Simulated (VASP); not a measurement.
## Sn2P5 (a cell with a defect): single point with PBE

Crystal: Sn2P5 (a cell with a defect).

```
CELL_PARAMETERS angstrom
3.69093 2.13096 3.50576
-3.69093 2.13096 3.50576
0.00000 -4.26192 3.50577
ATOMIC_POSITIONS crystal
P 0.83010 0.24792 0.79507
P 0.82512 0.79133 0.21609
P 0.21489 0.80527 0.07847
P 0.74737 0.19093 0.19654
P 0.22306 0.14933 0.80013
Sn 0.25925 0.28277 0.26545
Sn 0.67370 0.74808 0.74848
```

```yaml
Program: VASP 6.6.1
Task: single point
Functional: PBE
Potentials_or_basis: VASP PAW PBE potentials, release 64 (P, Sn_d)
Cutoff: 520 eV
k_mesh: 3 × 3 × 3
Occupations: methfessel-paxton, width 0.15 eV
Spin: no spin polarisation
```

- Pressure: 0.2 GPa
- Largest force: 0.564 eV/Å
- Band gap on the k mesh: none (metal or under the smearing width)

Forces on the atoms (eV/Å):
```
P    0.070 -0.045 -0.089
P    0.032  0.160 -0.036
P   -0.037 -0.158  0.540
P    0.056  0.044 -0.098
P   -0.142  0.099 -0.078
Sn   0.160 -0.063 -0.103
Sn  -0.138 -0.037 -0.136
```

Stress tensor (GPa, compression positive):
```
 0.87  1.01  1.76
 1.01 -1.03  1.03
 1.76  1.03  0.81
```

Levels at points of the mesh, in eV from the Fermi level:
| k point | band 22 | band 23 | band 24 | band 25 | band 26 | band 27 | band 28 | band 29 | band 30 | band 31 |
| --- | --- | --- | --- | --- | --- | --- | --- | --- | --- | --- |
| (0.00, 0.00, 0.00) | -3.24 | -2.52 | -2.13 | -1.80 | -1.68 | -0.75 | 1.32 | 1.72 | 1.80 | 2.37 |

Wall time 100 s on 1 thread of AMD EPYC 7R43 64-Core Processor (Zen 3), on a shared host, peak memory 0.24 GiB.

Caveat: the k mesh is coarse (spacing up to 0.38 Å⁻¹), so the values aren't converged.
